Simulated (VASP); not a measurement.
# Ti3Ga (I4/mmm) in VASP: a series of runs

Aim: see how the results for Ti3Ga move with the level of theory and the settings. Levels: PBEsol, LDA, BLYP. Tasks: single point.

All numbers are computed with VASP 6.6.1; they aren't measurements. Logs are shortened: lines on timing, memory, paths and dates and some standing lists are left out, and cuts for length are marked.

## 1. The cell of the first run

It takes space group I4/mmm (No. 139, tetragonal). The conventional cell has a = 3.904 Å, b = 3.904 Å, c = 8.527 Å, α = 90.00°, β = 90.00°, γ = 90.00°. Ti (site symmetry -4m2) has 8 Ti at 2.76 to 2.89 Å and 4 Ga at 2.89 Å within 3.6 Å. Ti (site symmetry 4/mmm) has 4 Ga at 2.76 Å and 8 Ti at 2.89 Å within 3.6 Å. Ga (site symmetry 4/mmm) has 12 Ti at 2.76 to 2.89 Å within 3.6 Å.

## 2. Single point, PBEsol

INCAR

```
SYSTEM = Ti3Ga
  ALGO = Normal
  EDIFF = 1E-6
  ENCUT = 520
  GGA = PS
  ISIF = 2
  ISMEAR = 1
  LASPH = .True.
  LCHARG = .False.
  LREAL = .False.
  LWAVE = .False.
  NBANDS = 32
  NELM = 80
  PREC = Accurate
  SIGMA = 0.15
```

KPOINTS

```
k-points
0
Gamma
  8 8 8
  0 0 0
```

POSCAR

```
Ti3Ga
1.0
   -1.9519900000      1.9519900000      4.2636500000
    1.9519900000     -1.9519900000      4.2636500000
    1.9519900000      1.9519900000     -4.2636500000
Ti Ga
3 1
Direct
    0.7500000000      0.2500000000      0.5000000000
    0.2500000000      0.7500000000      0.5000000000
    0.5000000000      0.5000000000      0.0000000000
    0.0000000000      0.0000000000      0.0000000000
```

Potentials or basis: VASP PAW PBE potentials, release 64 (Ti_sv, Ga_d).

Command:

```
$ cat potpaw_PBE.64/Ti_sv/POTCAR potpaw_PBE.64/Ga_d/POTCAR > POTCAR
$ mpirun -np 1 vasp_std > vasp.out
```

OUTCAR:

```text
SYSTEM = Ti3Ga
   EDIFF = 1E-6
   ENCUT = 520
   GGA = PS
   ISIF = 2
   ISMEAR = 1
   LASPH = .True.
   LREAL = .False.
   NELM = 80
   PREC = Accurate

 ion  position               nearest neighbor table
   1  0.750  0.250  0.500-   2 2.76   2 2.76   2 2.76   2 2.76   4 2.89   3 2.89   4 2.89   4 2.89
                             3 2.89   3 2.89   4 2.89   3 2.89
   2  0.250  0.750  0.500-   1 2.76   1 2.76   1 2.76   1 2.76   4 2.89   3 2.89   4 2.89   3 2.89
                             4 2.89   4 2.89   3 2.89   3 2.89
   3  0.500  0.500  0.000-   4 2.76   4 2.76   4 2.76   4 2.76   2 2.89   1 2.89   2 2.89   1 2.89
                             2 2.89   2 2.89   1 2.89   1 2.89
   4  0.000  0.000  0.000-   3 2.76   3 2.76   3 2.76   3 2.76   2 2.89   1 2.89   2 2.89   2 2.89
                             1 2.89   1 2.89   2 2.89   1 2.89

  LATTYP: Found a body centered tetragonal cell.
 ALAT       =     3.9039800000
 C/A-ratio  =     2.1842581161

  Lattice vectors:

 A1 = (  -1.9519900000,   1.9519900000,   4.2636500000)
 A2 = (   1.9519900000,  -1.9519900000,   4.2636500000)
 A3 = (   1.9519900000,   1.9519900000,  -4.2636500000)

Analysis of symmetry for initial positions (statically):
=====================================================================
 Subroutine PRICEL returns:
 Original cell was already a primitive cell.

 Routine SETGRP: Setting up the symmetry group for a
 body centered tetragonal supercell.

 Subroutine GETGRP returns: Found 16 space group operations
 (whereof 16 operations were pure point group operations)
 out of a pool of 16 trial point group operations.

The static configuration has the point symmetry D_4h.

Analysis of symmetry for dynamics (positions and initial velocities):
=====================================================================
 Subroutine PRICEL returns:
 Original cell was already a primitive cell.

 Routine SETGRP: Setting up the symmetry group for a
 body centered tetragonal supercell.

 Subroutine GETGRP returns: Found 16 space group operations
 (whereof 16 operations were pure point group operations)
 out of a pool of 16 trial point group operations.

The dynamic configuration has the point symmetry D_4h.

 Subroutine INISYM returns: Found 16 space group operations
 (whereof 16 operations are pure point group operations),
 and found     1 'primitive' translations

----------------------------------------------------------------------------------------

                                     Primitive cell

  volume of cell :      64.9825

  direct lattice vectors                    reciprocal lattice vectors
    -1.951990000  1.951990000  4.263650000     0.000000000  0.256148853  0.117270414
     1.951990000 -1.951990000  4.263650000     0.256148853  0.000000000  0.117270414
     1.951990000  1.951990000 -4.263650000     0.256148853  0.256148853  0.000000000

  length of vectors
     5.079295349  5.079295349  5.079295349     0.281717207  0.281717207  0.362249182

  position of ions in fractional coordinates (direct lattice)
     0.750000000  0.250000000  0.500000000
     0.250000000  0.750000000  0.500000000
     0.500000000  0.500000000  0.000000000
     0.000000000  0.000000000  0.000000000

  ion indices of the primitive-cell ions
   primitive index   ion index
                 1           1
                 2           2
                 3           3
                 4           4

----------------------------------------------------------------------------------------

 KPOINTS: k-points

Automatic generation of k-mesh.
 Grid dimensions read from file:
 generate k-points for:    8    8    8

 Generating k-lattice:

  Cartesian coordinates                     Fractional coordinates (reciprocal lattice)
     0.000000000  0.032018607  0.014658802     0.125000000  0.000000000 -0.000000000
     0.032018607  0.000000000  0.014658802     0.000000000  0.125000000 -0.000000000
     0.032018607  0.032018607  0.000000000     0.000000000  0.000000000  0.125000000

  Length of vectors
     0.035214651  0.035214651  0.045281148

  Shift w.r.t. Gamma in fractional coordinates (k-lattice)
     0.000000000  0.000000000  0.000000000

 Subroutine IBZKPT returns following result:
 ===========================================

 Found     59 irreducible k-points:

 Following reciprocal coordinates:
            Coordinates               Weight
  0.000000  0.000000  0.000000      1.000000
  0.125000  0.000000 -0.000000      8.000000
  0.250000  0.000000 -0.000000      8.000000
  0.375000 -0.000000  0.000000      8.000000
  0.500000  0.000000 -0.000000      4.000000
  0.125000  0.125000 -0.000000      8.000000
[... 16 lines left out ...]
  0.250000  0.125000  0.125000     16.000000
  0.375000  0.125000  0.125000      8.000000
 [... further k-points ...]
   k-points           NKPTS =     59   k-points in BZ     NKDIM =     59   number of bands    NBANDS=     32
   number of dos      NEDOS =    301   number of ions     NIONS =      4
   total plane-waves  NPLWV =  64000
   dimension x,y,z NGX =    40 NGY =   40 NGZ =   40
   dimension x,y,z NGXF=    80 NGYF=   80 NGZF=   80
   ions per type =               3   1
   NGX,Y,Z   is equivalent  to a cutoff of  13.09, 13.09, 13.09 a.u.
   NGXF,Y,Z  is equivalent  to a cutoff of  26.18, 26.18, 26.18 a.u.
 SYSTEM =  Ti3Ga
   PREC   = accura    normal or accurate (medium, high low for compatibility)
   ISTART =      0    job   : 0-new  1-cont  2-samecut
   ICHARG =      2    charge: 1-file 2-atom 10-const
   ISPIN  =      1    spin polarized calculation?
   LNONCOLLINEAR =      F non collinear calculations
   LSORBIT =      F    spin-orbit coupling
   LASPH  =      T    aspherical Exc in radial PAW
   ENCUT  =  520.0 eV  38.22 Ry    6.18 a.u.   9.44  9.44  9.44*2*pi/ulx,y,z
   NELM   =     80;   NELMIN=  2; NELMDL= -5     # of ELM steps
   EDIFF  = 0.1E-05   stopping-criterion for ELM
   LREAL  =      F    real-space projection
   EDIFFG = 0.1E-04   stopping-criterion for IOM
   NSW    =      0    number of steps for IOM
   IBRION =     -1    ionic relax: 0-MD 1-quasi-New 2-CG
   NFREE  =      0    steps in history (QN), initial steepest desc. (CG)
   ISIF   =      2    stress and relaxation
   ISYM   =      2    0-nonsym 1-usesym 2-fastsym
   POTIM  = 0.5000    time-step for ionic-motion
   TEBEG  =    0.0;   TEEND  =   0.0 temperature during run
   PSTRESS=    0.0 pullay stress
   NELECT =      49.0000    total number of electrons
   NUPDOWN=      -1.0000    fix difference up-down
   EMIN   =  10.00;   EMAX   =-10.00  energy-range for DOS
   EFERMI =   0.00;   METHOD = LEGACY
   ISMEAR =     1;   SIGMA  =   0.15  broadening in eV -4-tet -1-fermi 0-gaus
   EFERMI_NEDOS =   21; number of points for ismear=-14 and -15
   IALGO  =     38    algorithm
   IMIX   =      4    mixing-type and parameters
     AMIX     =   0.40;   BMIX     =  1.00
     AMIX_MAG =   1.60;   BMIX_MAG =  1.00
  volume/ion in A,a.u.               =      16.25       109.63
  Fermi-wavevector in a.u.,A,eV,Ry     =   1.490074  2.815832 30.209311  2.220322
  Thomas-Fermi vector in A             =   2.602902
   LORBIT       =      0    0 simple, 1 ext, 2 COOP (PROOUT), +10 PAW based schemes
   GGA     = PS    functional components
   LHFCALC =     F    Hartree Fock is set to
   AEXX    =    0.0000 exact exchange contribution
   IVDW    =     0    specifies the selected vdW correction
   LEPSILON=     F    determine dielectric tensor
   LRPA    =     F    only Hartree local field effects (RPA)
 non-spin polarized calculation
 Methfessel and Paxton  Order N= 1 SIGMA  =   0.15
  energy-cutoff  :      520.00
  volume of cell :       64.98
 maximum number of plane-waves:      1771
 NGX is ok and might be reduce to    40
   NGX = 19   NGY = 19   NGZ = 19

 number of electron      49.0000008 magnetization

 Free energy of the ion-electron system (eV)
  ---------------------------------------------------
  ext. energy  EPLUGINS =         0.00000000
  ---------------------------------------------------
  free energy    TOTEN  =       -29.71855070 eV

  energy without entropy =      -29.71918073  energy(sigma->0) =      -29.71876071

 E-fermi :   8.1823     XC(G=0): -11.9525

 val. band max:        8.1819579611   @ k =  -0.3750   0.3750   0.1250
 cond. band min:       8.1843064903   @ k =  -0.1250   0.1250   0.0000
 fundamental gap:      0.0023485292
 Fermi energy:         8.1823396044

 k-point     1 :       0.0000    0.0000    0.0000
  band No.  band energies     occupation
      1     -48.2601      2.00000
      2     -48.1239      2.00000
      3     -48.0174      2.00000
      4     -24.8063      2.00000
      5     -24.6735      2.00000
      6     -24.6735      2.00000
[... 24 lines left out ...]
     31      10.9710     -0.00000
     32      10.9710     -0.00000

 k-point     2 :       0.1250    0.0000   -0.0000
  band No.  band energies     occupation
      1     -48.2551      2.00000
      2     -48.1231      2.00000
      3     -48.0230      2.00000
      4     -24.7971      2.00000
      5     -24.6938      2.00000
      6     -24.6838      2.00000
[... 24 lines left out ...]
     31      10.8420     -0.00000
     32      11.2574      0.00000

 k-point     3 :       0.2500    0.0000   -0.0000
  band No.  band energies     occupation
      1     -48.2426      2.00000
      2     -48.1192      2.00000
      3     -48.0389      2.00000
      4     -24.7714      2.00000
      5     -24.7218      2.00000
      6     -24.6890      2.00000
[... 24 lines left out ...]
     31      10.6125     -0.00000
     32      11.1738     -0.00000

 k-point     4 :       0.3750   -0.0000    0.0000
  band No.  band energies     occupation
      1     -48.2298      2.00000
      2     -48.1083      2.00000
      3     -48.0622      2.00000
      4     -24.7769      2.00000
      5     -24.6900      2.00000
      6     -24.6854      2.00000
[... 24 lines left out ...]
     31      10.3651     -0.00000
     32      10.6280     -0.00000

 k-point     5 :       0.5000    0.0000   -0.0000
  band No.  band energies     occupation
      1     -48.2245      2.00000
      2     -48.0916      2.00000
      3     -48.0839      2.00000
      4     -24.7867      2.00000
      5     -24.6900      2.00000
      6     -24.6360      2.00000
[... 584 lines left out ...]
     31      10.4220     -0.00000
     32      10.7021     -0.00000

 k-point    22 :       0.1250    0.1250    0.1250
  band No.  band energies     occupation
      1     -48.2332      2.00000
      2     -48.1123      2.00000
      3     -48.0541      2.00000
      4     -24.8027      2.00000
      5     -24.7454      2.00000
      6     -24.7249      2.00000
[... 24 lines left out ...]
     31      10.7574     -0.00000
     32      10.8297     -0.00000

 k-point    23 :       0.2500    0.1250    0.1250
  band No.  band energies     occupation
      1     -48.2242      2.00000
      2     -48.1041      2.00000
      3     -48.0707      2.00000
      4     -24.7959      2.00000
      5     -24.7630      2.00000
      6     -24.7398      2.00000
[... 24 lines left out ...]
     31      10.5835     -0.00000
     32      10.8762     -0.00000

 k-point    24 :       0.3750    0.1250    0.1250
  band No.  band energies     occupation
      1     -48.2204      2.00000
      2     -48.0911      2.00000
      3     -48.0871      2.00000
      4     -24.7862      2.00000
      5     -24.7588      2.00000
      6     -24.7472      2.00000
[... 24 lines left out ...]
     31      10.5213     -0.00000
     32      10.8204     -0.00000

 [... further k-points ...]
[... 5 lines left out ...]
  --------------------------------------------------------------------------------------
  -------------------------------------------------------------------------------------
  Total       -1.4394248     -1.4394248     -1.5816470      0.0000000     -0.0000000      0.0000000
  in kB      -35.4897427    -35.4897427    -38.9963017      0.0000000     -0.0000000      0.0000000
  external PRESSURE =     -36.6585957 kB  Pullay stress =       0.0000000 kB

 VOLUME and BASIS-vectors are now :
 -----------------------------------------------------------------------------
  energy-cutoff  :      520.00
  volume of cell :       64.98
      direct lattice vectors                 reciprocal lattice vectors
    -1.951990000  1.951990000  4.263650000     0.000000000  0.256148853  0.117270414
     1.951990000 -1.951990000  4.263650000     0.256148853  0.000000000  0.117270414
     1.951990000  1.951990000 -4.263650000     0.256148853  0.256148853  0.000000000

 POSITION                                       TOTAL-FORCE (eV/Angst)
 -----------------------------------------------------------------------------------
      0.00000      1.95199      2.13183         0.000000     -0.000000     -0.000000
      1.95199      0.00000      2.13183        -0.000000     -0.000000     -0.000000
      0.00000      0.00000      4.26365         0.000000      0.000000      0.000000
      0.00000      0.00000      0.00000         0.000000      0.000000      0.000000
 -----------------------------------------------------------------------------------
    total drift:                               -0.000000     -0.000000      0.000000

  FREE ENERGIE OF THE ION-ELECTRON SYSTEM (eV)
  ---------------------------------------------------
  free  energy   TOTEN  =       -29.7185506950 eV

  energy  without entropy=      -29.7191807326  energy(sigma->0) =      -29.71876071
```

Wall time 4.6 min (1 thread of Oxide Virtual Turin-like, shared host); peak memory 0.26 GiB.

Results:

```yaml
Free_energy: -29.7186 eV
Pressure: -3.7 GPa
Band_gap_on_the_k_mesh: zero (an odd number of electrons rules out a gap without spin polarisation)
```

Caveat: the cell stands under tension; the PAW data sets were made with another functional, which shifts forces and pressure a little.

## 3. Single point, LDA

INCAR

```
ALGO = Normal
EDIFF = 1E-6
ENCUT = 520
ISIF = 2
ISMEAR = 1
LASPH = True
LCHARG = False
LREAL = False
LWAVE = False
NBANDS = 32
NELM = 100
PREC = Accurate
SIGMA = 0.15
```

KPOINTS

```
k-points
0
Gamma
  8 8 8
```

POSCAR is that of step 2.

Potentials or basis: VASP PAW LDA potentials, release 64 (Ti_sv, Ga_d).

Command:

```
$ cat potpaw_LDA.64/Ti_sv/POTCAR potpaw_LDA.64/Ga_d/POTCAR > POTCAR
$ mpirun -np 1 vasp_std > vasp.out
```

Run time: 3.2 min. Hardware: 1 thread of Oxide Virtual Turin-like, shared host; peak memory 0.23 GiB.

The run converged. Its results:

```yaml
Free_energy: -30.5966 eV
Pressure: -7.8 GPa
Band_gap_on_the_k_mesh: zero (an odd number of electrons rules out a gap without spin polarisation)
```

Stress tensor (GPa, compression positive):
```
-7.73  0.00  0.00
 0.00 -7.73  0.00
 0.00  0.00 -8.00
```

Levels at points of the mesh, in eV from the Fermi level:
```csv
k point,band 22,band 23,band 24,band 25,band 26,band 27
"(0.00, 0.00, 0.00)",-1.17,-1.05,-0.34,0.41,0.41,0.49
"(0.50, 0.00, 0.00)",-1.15,-0.76,-0.36,0.66,0.75,0.76
"(0.50, 0.50, 0.00)",-1.58,-1.39,-0.26,0.28,0.34,0.50
"(0.50, 0.50, 0.50)",-1.09,-1.09,-0.77,0.34,1.16,1.17
```

Caveat: the cell stands under tension.

(Part 1 of 2 ends here.)

The gap in the log of VASP goes by the Fermi energy; the results here count the filled bands.